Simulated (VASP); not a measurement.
# Ti3Sn (P6_3/mmc) in VASP: further runs

Ti3Sn is run at these levels: PBEsol; tasks: relaxation of shape and atoms at fixed volume, single point.

All numbers are computed with VASP 6.6.1; they aren't measurements. Logs are shortened: lines on timing, memory, paths and dates and some standing lists are left out, and cuts for length are marked.

**1. The cell of the first run**

Symmetry: P6_3/mmc, No. 194, hexagonal system. Conventional cell: a = 5.897 Å, b = 5.897 Å, c = 4.747 Å, α = 90.00°, β = 90.00°, γ = 120.00°. Ti (site symmetry mm2) has 8 Ti at 2.90 to 2.99 Å and 4 Sn at 2.94 to 2.95 Å within 3.8 Å. Within 3.9 Å of Sn (site symmetry -6m2) lie 12 Ti at 2.94 to 2.95 Å.

**2. Relaxation of shape and atoms at fixed volume, PBEsol (17.87 Å³/atom)**

INCAR reads:

```
SYSTEM = Ti3Sn
  PREC = Accurate
  ENCUT = 500
  EDIFF = 1E-7
  ISMEAR = 0
  SIGMA = 0.1
  LREAL = .False.
  LASPH = .True.
  NELM = 120
  ALGO = Normal
  ISIF = 4
  LWAVE = .False.
  LCHARG = .False.
  GGA = PS
  IBRION = 2
  NSW = 50
  EDIFFG = -0.01
  GGA_COMPAT = .False.
  NELMIN = 4
```

KPOINTS reads:

```
regular mesh
0
Gamma
  6 6 8
  0 0 0
```

POSCAR reads:

```
Ti3Sn
1.0
    5.8971538127      0.0000000000      0.0000000000
   -2.9485769064      5.1070850118      0.0000000000
    0.0000000000      0.0000000000      4.7468832058
Ti Sn
6 2
Direct
    0.1641639949      0.3283279898      0.7500000000
    0.6716720102      0.8358360051      0.7500000000
    0.1641639949      0.8358360051      0.7500000000
    0.8358360051      0.6716720102      0.2500000000
    0.3283279898      0.1641639949      0.2500000000
    0.8358360051      0.1641639949      0.2500000000
    0.6666666667      0.3333333333      0.7500000000
    0.3333333333      0.6666666667      0.2500000000
```

Potentials or basis: VASP PAW PBE potentials, release 64 (Ti_sv, Sn_d).

The run is started by

```sh
cat potpaw_PBE.64/Ti_sv/POTCAR potpaw_PBE.64/Sn_d/POTCAR > POTCAR
mpirun -np 1 vasp_std > vasp.out
```

OUTCAR:

```text
SYSTEM = Ti3Sn
   PREC = Accurate
   ENCUT = 500
   EDIFF = 1E-7
   ISMEAR = 0
   LREAL = .False.
   LASPH = .True.
   NELM = 120
   ISIF = 4
   GGA = PS
   IBRION = 2
   NSW = 50
   EDIFFG = -0.01
   NELMIN = 4

 ion  position               nearest neighbor table
   1  0.164  0.328  0.750-   2 2.90   3 2.90   6 2.91   6 2.91   5 2.91   5 2.91   8 2.94   8 2.94
                             7 2.95   7 2.95
   2  0.672  0.836  0.750-   1 2.90   3 2.90   6 2.91   6 2.91   4 2.91   4 2.91   8 2.94   8 2.94
                             7 2.95   7 2.95
   3  0.164  0.836  0.750-   2 2.90   1 2.90   4 2.91   4 2.91   5 2.91   5 2.91   8 2.94   8 2.94
                             7 2.95   7 2.95
   4  0.836  0.672  0.250-   5 2.90   6 2.90   3 2.91   3 2.91   2 2.91   2 2.91   7 2.94   7 2.94
                             8 2.95   8 2.95
   5  0.328  0.164  0.250-   4 2.90   6 2.90   3 2.91   3 2.91   1 2.91   1 2.91   7 2.94   7 2.94
                             8 2.95   8 2.95
   6  0.836  0.164  0.250-   5 2.90   4 2.90   1 2.91   1 2.91   2 2.91   2 2.91   7 2.94   7 2.94
                             8 2.95   8 2.95
   7  0.667  0.333  0.750-   6 2.94   6 2.94   5 2.94   5 2.94   4 2.94   4 2.94   1 2.95   2 2.95
                             3 2.95   3 2.95   1 2.95   2 2.95
   8  0.333  0.667  0.250-   3 2.94   3 2.94   2 2.94   2 2.94   1 2.94   1 2.94   4 2.95   5 2.95
                             6 2.95   6 2.95   4 2.95   5 2.95

  LATTYP: Found a hexagonal cell.
 ALAT       =     5.8971538127
 C/A-ratio  =     0.8049447846

  Lattice vectors:

 A1 = (   5.8971538127,   0.0000000000,   0.0000000000)
 A2 = (  -2.9485769064,   5.1070850118,   0.0000000000)
 A3 = (   0.0000000000,   0.0000000000,   4.7468832058)

Analysis of symmetry for initial positions (statically):
=====================================================================
 Subroutine PRICEL returns:
 Original cell was already a primitive cell.

 Routine SETGRP: Setting up the symmetry group for a
 hexagonal supercell.

 Subroutine GETGRP returns: Found 24 space group operations
 (whereof 12 operations were pure point group operations)
 out of a pool of 24 trial point group operations.

The static configuration has the point symmetry D_3d.
 The point group associated with its full space group is D_6h.

Analysis of symmetry for dynamics (positions and initial velocities):
=====================================================================
 Subroutine PRICEL returns:
 Original cell was already a primitive cell.

 Routine SETGRP: Setting up the symmetry group for a
 hexagonal supercell.

 Subroutine GETGRP returns: Found 24 space group operations
 (whereof 12 operations were pure point group operations)
 out of a pool of 24 trial point group operations.

The dynamic configuration has the point symmetry D_3d.
 The point group associated with its full space group is D_6h.

 Subroutine INISYM returns: Found 24 space group operations
 (whereof 12 operations are pure point group operations),
 and found     1 'primitive' translations

----------------------------------------------------------------------------------------

                                     Primitive cell

  volume of cell :     142.9631

  direct lattice vectors                    reciprocal lattice vectors
     5.897153813  0.000000000  0.000000000     0.169573328  0.097903207  0.000000000
    -2.948576906  5.107085012  0.000000000     0.000000000  0.195806414  0.000000000
     0.000000000  0.000000000  4.746883206     0.000000000  0.000000000  0.210664547

  length of vectors
     5.897153813  5.897153813  4.746883206     0.195806414  0.195806414  0.210664547

  position of ions in fractional coordinates (direct lattice)
     0.164163995  0.328327990  0.750000000
     0.671672010  0.835836005  0.750000000
     0.164163995  0.835836005  0.750000000
     0.835836005  0.671672010  0.250000000
     0.328327990  0.164163995  0.250000000
     0.835836005  0.164163995  0.250000000
     0.666666667  0.333333333  0.750000000
     0.333333333  0.666666667  0.250000000

  ion indices of the primitive-cell ions
   primitive index   ion index
                 1           1
                 2           2
                 3           3
                 4           4
                 5           5
                 6           6
                 7           7
                 8           8

----------------------------------------------------------------------------------------

 KPOINTS: regular mesh

Automatic generation of k-mesh.
 Grid dimensions read from file:
 generate k-points for:    6    6    8

 Generating k-lattice:

  Cartesian coordinates                     Fractional coordinates (reciprocal lattice)
     0.028262221  0.016317201  0.000000000     0.166666667 -0.000000000  0.000000000
     0.000000000  0.032634402  0.000000000     0.000000000  0.166666667  0.000000000
     0.000000000  0.000000000  0.026333068     0.000000000  0.000000000  0.125000000

  Length of vectors
     0.032634402  0.032634402  0.026333068

  Shift w.r.t. Gamma in fractional coordinates (k-lattice)
     0.000000000  0.000000000  0.000000000

 Subroutine IBZKPT returns following result:
 ===========================================

 Found     35 irreducible k-points:

 Following reciprocal coordinates:
            Coordinates               Weight
  0.000000  0.000000  0.000000      1.000000
  0.166667 -0.000000  0.000000      6.000000
  0.333333 -0.000000  0.000000      6.000000
  0.500000 -0.000000  0.000000      3.000000
  0.166667  0.166667  0.000000      6.000000
  0.333333  0.166667  0.000000     12.000000
[... 16 lines left out ...]
  0.166667 -0.000000  0.375000     12.000000
  0.333333 -0.000000  0.375000     12.000000
 [... further k-points ...]
   k-points           NKPTS =     35   k-points in BZ     NKDIM =     35   number of bands    NBANDS=     60
   number of dos      NEDOS =    301   number of ions     NIONS =      8
   total plane-waves  NPLWV =  82944
   dimension x,y,z NGX =    48 NGY =   48 NGZ =   36
   dimension x,y,z NGXF=    96 NGYF=   96 NGZF=   72
   ions per type =               6   2
   NGX,Y,Z   is equivalent  to a cutoff of  13.53, 13.53, 12.61 a.u.
   NGXF,Y,Z  is equivalent  to a cutoff of  27.06, 27.06, 25.22 a.u.
 SYSTEM =  Ti3Sn
   PREC   = accura    normal or accurate (medium, high low for compatibility)
   ISTART =      0    job   : 0-new  1-cont  2-samecut
   ICHARG =      2    charge: 1-file 2-atom 10-const
   ISPIN  =      1    spin polarized calculation?
   LNONCOLLINEAR =      F non collinear calculations
   LSORBIT =      F    spin-orbit coupling
   LASPH  =      T    aspherical Exc in radial PAW
   ENCUT  =  500.0 eV  36.75 Ry    6.06 a.u.  10.75 10.75  8.65*2*pi/ulx,y,z
   NELM   =    120;   NELMIN=  4; NELMDL= -5     # of ELM steps
   EDIFF  = 0.1E-06   stopping-criterion for ELM
   LREAL  =      F    real-space projection
   EDIFFG = -.1E-01   stopping-criterion for IOM
   NSW    =     50    number of steps for IOM
   IBRION =      2    ionic relax: 0-MD 1-quasi-New 2-CG
   NFREE  =      1    steps in history (QN), initial steepest desc. (CG)
   ISIF   =      4    stress and relaxation
   ISYM   =      2    0-nonsym 1-usesym 2-fastsym
   POTIM  = 0.5000    time-step for ionic-motion
   TEBEG  =    0.0;   TEEND  =   0.0 temperature during run
   PSTRESS=    0.0 pullay stress
   NELECT =     100.0000    total number of electrons
   NUPDOWN=      -1.0000    fix difference up-down
   EMIN   =  10.00;   EMAX   =-10.00  energy-range for DOS
   EFERMI =   0.00;   METHOD = LEGACY
   ISMEAR =     0;   SIGMA  =   0.10  broadening in eV -4-tet -1-fermi 0-gaus
   EFERMI_NEDOS =   21; number of points for ismear=-14 and -15
   IALGO  =     38    algorithm
   IMIX   =      4    mixing-type and parameters
     AMIX     =   0.40;   BMIX     =  1.00
     AMIX_MAG =   1.60;   BMIX_MAG =  1.00
  volume/ion in A,a.u.               =      17.87       120.60
  Fermi-wavevector in a.u.,A,eV,Ry     =   1.453227  2.746201 28.733720  2.111869
  Thomas-Fermi vector in A             =   2.570518
   LORBIT       =      0    0 simple, 1 ext, 2 COOP (PROOUT), +10 PAW based schemes
   GGA     = PS    functional components
   LHFCALC =     F    Hartree Fock is set to
   AEXX    =    0.0000 exact exchange contribution
   IVDW    =     0    specifies the selected vdW correction
   LEPSILON=     F    determine dielectric tensor
   LRPA    =     F    only Hartree local field effects (RPA)
 conjugate gradient relaxation of ions
 non-spin polarized calculation
 Gauss-broadening in eV      SIGMA  =   0.10
  energy-cutoff  :      500.00
  volume of cell :      142.96
 maximum number of plane-waves:      3666
 NGX is ok and might be reduce to    48
   NGX = 21   NGY = 21   NGZ = 17

--------------------------------------- Ionic step        1  -------------------------------------------

 number of electron     100.0000000 magnetization

 number of electron      99.9999987 magnetization

 Free energy of the ion-electron system (eV)
  ---------------------------------------------------
  ext. energy  EPLUGINS =         0.00000000
  ---------------------------------------------------
  free energy    TOTEN  =       -61.29641668 eV

  energy without entropy =      -61.24938093  energy(sigma->0) =      -61.27289881

------------------------ aborting loop because EDIFF is reached ----------------------------------------

  FORCE on cell =-STRESS in cart. coord.  units (eV):
  Direction    XX          YY          ZZ          XY          YZ          ZX
  --------------------------------------------------------------------------------------
  -------------------------------------------------------------------------------------
  Total       -3.1624323     -3.1624323     -3.2606146      0.0000000      0.0000000      0.0000000
  in kB      -35.4411442    -35.4411442    -36.5414655      0.0000000      0.0000000      0.0000000
  external PRESSURE =     -35.8079180 kB  Pullay stress =       0.0000000 kB
[... 69 lines left out ...]
  energy  without entropy=      -61.2494438919  energy(sigma->0) =      -61.27299557

--------------------------------------- Ionic step        3  -------------------------------------------

 number of electron      99.9999986 magnetization

 Free energy of the ion-electron system (eV)
  ---------------------------------------------------
  ext. energy  EPLUGINS =         0.00000000
  ---------------------------------------------------
  free energy    TOTEN  =       -61.29668476 eV

  energy without entropy =      -61.24947699  energy(sigma->0) =      -61.27308087

 E-fermi :   9.3356     XC(G=0): -11.7826

 val. band max:        9.3304902240   @ k =   0.1667   0.1667   0.2500
 cond. band min:       9.3485960897   @ k =   0.0000   0.0000   0.3750
 fundamental gap:      0.0181058657
 Fermi energy:         9.3356194287

 k-point     1 :       0.0000    0.0000    0.0000
  band No.  band energies     occupation
      1     -47.2798      2.00000
      2     -47.2046      2.00000
      3     -47.2046      2.00000
      4     -47.1943      2.00000
      5     -47.1631      2.00000
      6     -47.1631      2.00000
[... 1501 lines left out ...]
     59      10.9775      0.00000
     60      11.0239      0.00000

 [... further k-points ...]

------------------------ aborting loop because EDIFF is reached ----------------------------------------

  FORCE on cell =-STRESS in cart. coord.  units (eV):
  Direction    XX          YY          ZZ          XY          YZ          ZX
  --------------------------------------------------------------------------------------
  -------------------------------------------------------------------------------------
  Total       -3.2093503     -3.2093503     -3.1525695      0.0000000      0.0000000      0.0000000
  in kB      -35.9669506    -35.9669506    -35.3306120      0.0000000      0.0000000      0.0000000
  external PRESSURE =     -35.7548377 kB  Pullay stress =       0.0000000 kB
[... 23 lines left out ...]
  FREE ENERGIE OF THE ION-ELECTRON SYSTEM (eV)
  ---------------------------------------------------
  free  energy   TOTEN  =       -61.2966847583 eV

  energy  without entropy=      -61.2494769878  energy(sigma->0) =      -61.27308087

 reached required accuracy - stopping structural energy minimisation
```

It took 7.9 min on 1 thread of Intel Xeon Platinum 8488C (Sapphire Rapids), shared host; peak memory 0.41 GiB.

What came out:

* Free energy: -61.2967 eV
* Energy gained by relaxing: 0.0 meV/atom
* Ionic steps: 3
* Pressure after relaxing: -3.6 GPa
* Band gap on the k mesh: zero (bands 50 and 51 overlap by 0.46 eV)

Step by step:
```tsv
step	energy change (eV)	largest force (eV/Å)	pressure (GPa)	volume (Å³)
1	0.0000	0.0209	-3.58	142.96
2	-0.0001	0.0135	-3.58	142.96
3	-0.0003	0.0013	-3.58	142.96
```

Final structure:
```
Ti Sn
1.0
     5.90022    0.00000    0.00000
    -2.95011    5.10974    0.00000
     0.00000    0.00000    4.74195
Ti Sn
6 2
Direct
  0.16390 0.32781 0.75000
  0.67219 0.83610 0.75000
  0.16390 0.83610 0.75000
  0.83610 0.67219 0.25000
  0.32781 0.16390 0.25000
  0.83610 0.16390 0.25000
  0.66667 0.33333 0.75000
  0.33333 0.66667 0.25000
```

Levels at points of the mesh, in eV from the Fermi level:
```tsv
k point	band 48	band 49	band 50	band 51	band 52	band 53
(0.00, 0.00, 0.00)	-0.97	-0.94	-0.51	0.37	0.44	0.44
(0.50, 0.00, 0.00)	-0.62	-0.55	0.31	0.32	0.32	0.42
(0.00, 0.00, 0.50)	-1.03	-0.42	-0.42	-0.16	-0.16	-0.16
(0.50, 0.00, 0.50)	-0.57	-0.28	-0.28	0.04	0.04	0.35
```

Caveat: the PAW data sets were made with another functional, which shifts forces and pressure a little; spin-orbit coupling is left out, which moves the levels of the heavy elements.

(Part 1 of 3 ends here.)
